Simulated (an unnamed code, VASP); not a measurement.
## WO3: VASP beside the unnamed code

Aim: how closely do two programs agree when they are given the same cell, functional and k mesh? The cell is taken from a series of runs on this material, whose earlier steps may have relaxed, scaled, displaced or heated it; both programs get it as it stands.

Program: the unnamed code. Level of theory: plane waves, with VASP 6.6.1 beside it; PBEsol. Results are calculated unless marked as measured.

## 1. Set-up

The structure is monoclinic, space group P2_1/m (No. 11). The conventional cell has a = 3.872 Å, b = 7.480 Å, c = 3.874 Å, α = 90.00°, β = 90.35°, γ = 90.00°. Nearest to W lie 6 O at 1.78 to 2.10 Å. Nearest to O lie 2 W at 1.78 to 2.10 Å. O has 2 W at 1.90 Å nearest. O has 2 W at 1.78 to 2.10 Å nearest. Farther neighbours and most contacts between anions are not listed.

Coordinates:

```xyz
8
Lattice="3.8721 0.0000 0.0000 0.0000 7.4801 0.0000 -0.0234 0.0000 3.8742" Properties=species:S:1:pos:R:3 pbc="T T T"
W     0.1992    5.6101    3.6480
W     3.6495    1.8700    0.2262
O     1.8730    1.8700    0.0746
O     1.9758    5.6101    3.7996
O     0.0000    3.7400    0.0000
O     0.0000    0.0000    0.0000
O     3.7902    1.8700    2.0026
O     0.0586    5.6101    1.8716
```

## 2. VASP: relaxation of cell and atoms, PBEsol

The relaxed volume is the usual yardstick between codes: in a stiff, nearly cubic crystal its relative difference is about their pressure difference at one cell divided by the bulk modulus.

Lines of VASP's logs that name or quote its potential files are left out.

INCAR

```
SYSTEM = WO3
PREC = Accurate
ENCUT = 600
EDIFF = 1E-07
NELM = 120
ISMEAR = 0
SIGMA = 0.02
LREAL = .FALSE.
ALGO = Normal
GGA = PS
NBANDS = 32
LASPH = .TRUE.
LORBIT = 11
LWAVE = .FALSE.
LCHARG = .FALSE.
ISIF = 3
IBRION = 2
NSW = 80
EDIFFG = -0.005
GGA_COMPAT = .FALSE.
NELMIN = 4
EFERMI = MIDGAP
KPAR = 2
```

POSCAR

```
WO3
1.0
    3.8720860000      0.0000000000      0.0000000000
    0.0000000000      7.4800860000      0.0000000000
   -0.0233560000      0.0000000000      3.8741870000
W O
2 6
Direct
    0.0571349580      0.7499999332      0.9416197514
    0.9428650420      0.2499999332      0.0583802486
    0.4838220542      0.2499999332      0.0192499743
    0.5161782041      0.7499999332      0.9807500257
    0.0000000000      0.5000000000      0.0000000000
    0.0000000000      0.0000000000      0.0000000000
    0.9819595181      0.2499999332      0.5168994166
    0.0180407401      0.7499999332      0.4831005834
```

KPOINTS

```
Automatic mesh
0
Gamma
6 4 6
0 0 0
```

The projector-augmented-wave data sets are W and O (PBE family, release 64).

Command:

```sh
mpirun -np 2 vasp_std
```

Numbers of over 12 decimals in the logs are rounded to 6 here.

Log:

```text
[banner, memory and clock lines left out]
running    2 mpi-ranks, on    1 nodes
 distrk:  each k-point on    1 cores,    2 groups
 distr:  one band on    1 cores,    1 groups

 POSCAR found type information on POSCAR W O
 POSCAR found :  2 types and       8 ions
|                                                                             |
|               ----> ADVICE to this user running VASP <----                  |
|                                                                             |
|     You enforced a specific xc type in the INCAR file but a different       |
|     [... a line on the potential file left out ...]
|     I HOPE YOU KNOW WHAT YOU ARE DOING!                                     |
|                                                                             |

 LDA part: xc-table for (Slater+PW92), standard interpolation
 POSCAR, INCAR and KPOINTS ok, starting setup
 FFT: planning ... GRIDC
 FFT: planning ... GRID_SOFT
 FFT: planning ... GRID
 WAVECAR not read
 entering main loop
       N       E                     dE             d eps       ncg     rms          rms(c)
DAV:   1     0.326301052487E+03    0.32630E+03   -0.26460E+04  3840   0.155E+03
DAV:   2    -0.680886834505E+02   -0.39439E+03   -0.37757E+03  5288   0.371E+02
DAV:   3    -0.926790402927E+02   -0.24590E+02   -0.24371E+02  4800   0.922E+01
DAV:   4    -0.930240852654E+02   -0.34504E+00   -0.34472E+00  4528   0.126E+01
DAV:   5    -0.930313203460E+02   -0.72351E-02   -0.72315E-02  4760   0.164E+00    0.766E+01
DAV:   6    -0.770251001767E+02    0.16006E+02   -0.75919E+01  4600   0.482E+01    0.228E+01
DAV:   7    -0.763484286642E+02    0.67667E+00   -0.95047E+00  4496   0.204E+01    0.207E+01
DAV:   8    -0.759825991872E+02    0.36583E+00   -0.13480E+00  5232   0.848E+00    0.451E+00
DAV:   9    -0.759284770251E+02    0.54122E-01   -0.13100E-01  4936   0.292E+00    0.374E-01
DAV:  10    -0.759271160088E+02    0.13610E-02   -0.16412E-02  4760   0.757E-01    0.200E-01
DAV:  11    -0.759270908854E+02    0.25123E-04   -0.21588E-03  4552   0.289E-01    0.367E-02
DAV:  12    -0.759271512668E+02   -0.60381E-04   -0.98926E-05  4872   0.784E-02    0.187E-02
DAV:  13    -0.759271761551E+02   -0.24888E-04   -0.25291E-05  4624   0.291E-02    0.165E-02
DAV:  14    -0.759271873615E+02   -0.11206E-04   -0.14358E-05  5008   0.228E-02    0.335E-03
DAV:  15    -0.759271885023E+02   -0.11408E-05   -0.10963E-06  4656   0.672E-03    0.566E-03
DAV:  16    -0.759271883311E+02    0.17126E-06   -0.44472E-07  4696   0.502E-03    0.170E-03
DAV:  17    -0.759271883442E+02   -0.13099E-07   -0.55533E-08  2992   0.159E-03
   1 F= -.75927188E+02 E0= -.75927188E+02  d E =-.759272E+02
[... from here on, the cycles between the ionic steps are left out ...]
   2 F= -.75927394E+02 E0= -.75927394E+02  d E =-.205276E-03
   3 F= -.75929953E+02 E0= -.75929953E+02  d E =-.276508E-02
   4 F= -.75932273E+02 E0= -.75932273E+02  d E =-.231987E-02
   5 F= -.75932403E+02 E0= -.75932403E+02  d E =-.245007E-02
   6 F= -.75932504E+02 E0= -.75932504E+02  d E =-.100054E-03
   7 F= -.75932507E+02 E0= -.75932507E+02  d E =-.103371E-03
   8 F= -.75932578E+02 E0= -.75932578E+02  d E =-.712100E-04
 trial-energy change:   -0.000071  1 .order   -0.000071   -0.000089   -0.000053
 step:   0.8930(harm=  0.9768)  dis= 0.00146  next Energy=   -75.932613 (dE=-0.106E-03)
 bond charge predicted
       N       E                     dE             d eps       ncg     rms          rms(c)
DAV:   1    -0.759326119758E+02   -0.33943E-04   -0.21444E-02  3856   0.899E-01    0.420E-02
DAV:   2    -0.759326259418E+02   -0.13966E-04   -0.33968E-04  4560   0.119E-01    0.344E-02
DAV:   3    -0.759326207153E+02    0.52265E-05   -0.68814E-06  5048   0.166E-02    0.187E-02
DAV:   4    -0.759326169658E+02    0.37495E-05   -0.80809E-06  4320   0.183E-02    0.387E-03
DAV:   5    -0.759326170263E+02   -0.60442E-07   -0.11372E-06  4776   0.706E-03    0.170E-03
DAV:   6    -0.759326170309E+02   -0.46607E-08   -0.58869E-08  2792   0.171E-03
   9 F= -.75932617E+02 E0= -.75932617E+02  d E =-.110168E-03
 curvature:  -1.04 expect dE=-0.183E-04 dE for cont linesearch -0.696E-06
 trial: gam=-0.10023 g(F)=  0.308E-05 g(S)=  0.145E-04 ort = 0.181E-04 (trialstep = 0.493E+00)
 search vector abs. value=  0.188E-04
 reached required accuracy - stopping structural energy minimisation
```

From OUTCAR (step 2):

```text
ion  position               nearest neighbor table
   1  0.057  0.750  0.942-   8 1.78   4 1.78   5 1.90   6 1.90   4 2.10   8 2.10
   2  0.943  0.250  0.058-   7 1.78   3 1.78   6 1.90   5 1.90   3 2.10   7 2.10
   3  0.484  0.250  0.019-   2 1.78   2 2.10
   4  0.516  0.750  0.981-   1 1.78   1 2.10
   5  0.000  0.500  0.000-   1 1.90   2 1.90
   6  0.000  0.000  0.000-   2 1.90   1 1.90
   7  0.982  0.250  0.517-   2 1.78   2 2.10
   8  0.018  0.750  0.483-   1 1.78   1 2.10

  LATTYP: Found a simple monoclinic cell.
 ALAT       =     3.8720860000
 B/A-ratio  =     1.9317974859
 C/A-ratio  =     1.0005607834
 COS(beta)  =    -0.0060285101

 Subroutine GETGRP returns: Found  4 space group operations
 (whereof  2 operations were pure point group operations)

The static configuration has the point symmetry S_2 .
 The point group associated with its full space group is C_2h.

 Found     60 irreducible k-points:

   k-points           NKPTS =     60   k-points in BZ     NKDIM =     60   number of bands    NBANDS=     32

   dimension x,y,z NGX =    32 NGY =   60 NGZ =   32
   dimension x,y,z NGXF=    64 NGYF=  120 NGZF=   64

   ENCUT  =  600.0 eV  44.10 Ry    6.64 a.u.   7.73 14.94  7.74*2*pi/ulx,y,z

   NELECT =      48.0000    total number of electrons

 k-points in reciprocal lattice and weights: Automatic mesh
   0.00000000  0.00000000  0.00000000       0.007
   0.16666667  0.00000000 -0.00000000       0.014
   0.33333333  0.00000000 -0.00000000       0.014
   0.50000000  0.00000000  0.00000000       0.007
   0.00000000  0.25000000  0.00000000       0.014
   0.16666667  0.25000000 -0.00000000       0.028
   0.33333333  0.25000000 -0.00000000       0.028
   0.50000000  0.25000000  0.00000000       0.014
   0.00000000  0.50000000  0.00000000       0.007
[...]
0.33333333  0.50000000  0.50000000       0.014
   0.50000000  0.50000000  0.50000000       0.007

 average (electrostatic) potential at core
       1 -45.8006       2 -45.8006       3 -73.9224       4 -73.9224       5 -73.7766
       6 -73.7766       7 -73.9244       8 -73.9244

 E-fermi :   0.9297

 k-point     1 :       0.0000    0.0000    0.0000
  band No.  band energies     occupation
    ...
     20      -1.1143      2.00000
     21      -0.9891      2.00000
     22      -0.9540      2.00000
     23      -0.7089      2.00000
     24      -0.6509      2.00000
     25       1.4906      0.00000
     26       1.6140      0.00000
     27       2.3706      0.00000
     28       2.4855      0.00000
     29       4.8607      0.00000
    ...

 k-point     2 :       0.1667    0.0000   -0.0000
  band No.  band energies     occupation
    ...
     20      -1.1322      2.00000
     21      -0.9729      2.00000
     22      -0.8747      2.00000
     23      -0.7302      2.00000
     24      -0.6809      2.00000
     25       1.5586      0.00000
     26       2.3906      0.00000
     27       2.7621      0.00000
     28       2.8654      0.00000
     29       4.9215      0.00000
    ...

 k-point     3 :       0.3333    0.0000   -0.0000
  band No.  band energies     occupation
    ...
     20      -1.3969      2.00000
     21      -0.9833      2.00000
     22      -0.9601      2.00000
     23      -0.6785      2.00000
     24       0.0482      2.00000
     25       1.5706      0.00000
     26       3.7290      0.00000
     27       3.9034      0.00000
     28       3.9900      0.00000
     29       4.9772      0.00000
    ...

  Total        0.0034584     -0.0373747      0.0131923      0.0000000      0.0000000      0.0201728
  in kB        0.0496015     -0.5360466      0.1892106      0.0000000      0.0000000      0.2893280
  external PRESSURE =      -0.0990782 kB  Pullay stress =       0.0000000 kB

  energy-cutoff  :      600.00
  volume of cell :      111.71
      direct lattice vectors                 reciprocal lattice vectors
     3.860100628  0.000000000  0.004768445     0.259059069  0.000000000  0.001242217
     0.000000000  7.495868001  0.000000000     0.000000000  0.133406832  0.000000000
    -0.018512362  0.000000000  3.860674007    -0.000319972  0.000000000  0.259020595

 POSITION                                       TOTAL-FORCE (eV/Angst)
 -----------------------------------------------------------------------------------
      0.19518      5.62190      3.64490         0.002354      0.000000      0.003950
      3.64641      1.87397      0.22055        -0.002354      0.000000     -0.003950
      1.86104      1.87397      0.07993        -0.001443      0.000000     -0.002926
      1.98055      5.62190      3.78551         0.001443      0.000000      0.002926
      0.00000      3.74793      0.00000         0.000000      0.000000      0.000000
      0.00000      0.00000      0.00000        -0.000000      0.000000      0.000000
      3.77681      1.87397      2.00616         0.000340      0.000000      0.000117
      0.06478      5.62190      1.85928        -0.000340      0.000000     -0.000117
 -----------------------------------------------------------------------------------
    total drift:                               -0.002190     -0.000261      0.000967

  FREE ENERGIE OF THE ION-ELECTRON SYSTEM (eV)
  ---------------------------------------------------
  free  energy   TOTEN  =       -75.9326170309 eV

  energy  without entropy=      -75.9326170309  energy(sigma->0) =      -75.93261703

 reached required accuracy - stopping structural energy minimisation

 total charge
# of ion       s       p       d       tot
------------------------------------------
    1        0.719   1.105   4.224   6.048
    2        0.719   1.105   4.224   6.048
    3        1.564   3.472   0.000   5.036
    4        1.564   3.472   0.000   5.036
    5        1.559   3.500   0.000   5.059
    6        1.559   3.500   0.000   5.059
    7        1.564   3.472   0.000   5.036
    8        1.564   3.472   0.000   5.036
--------------------------------------------------
tot         10.814  23.097   8.448  42.359

[... 3 further parts left out ...]
```

CONTCAR:

```
WO3
   1.00000000000000
     3.8601006280858465    0.0000000000000000    0.0047684452872776
     0.0000000000000000    7.4958680010813126    0.0000000000000000
    -0.0185123617058444    0.0000000000000000    3.8606740067475225
  W               O
     2     6
Direct
     0.0550916507936529    0.7499999332000016    0.9440406765706399
     0.9449083492063471    0.2499999332000016    0.0559593234293600
     0.4822193680848146    0.2499999332000016    0.0201078334235653
     0.5177808902151837    0.7499999332000016    0.9798921665764347
     0.0000000000000000    0.5000000000000000    0.0000000000000000
     0.0000000000000000    0.0000000000000000    0.0000000000000000
     0.9809082442159709    0.2499999332000016    0.5184287898648091
     0.0190920139840256    0.7499999332000016    0.4815712101351907
```

The run keeps the 4 symmetry operations of its start, so it cannot find a distortion of lower symmetry.

(Continued in part 2 of 2.)

[Lines on the potential files, build, host, timing and source positions are cut from VASP's logs without a mark.]

[Logs are printed without paths, hosts, clocks, repeated set-up lines and the standing remarks that a program may print on its own settings, such as how far it seeks lower states.]

[Hosts, paths, dates, database ids (printed as entryN), source tags and the programs' standing remarks are cut or masked in the printed files.]

[VASP runs that did not converge can be left out without a line of their own.]
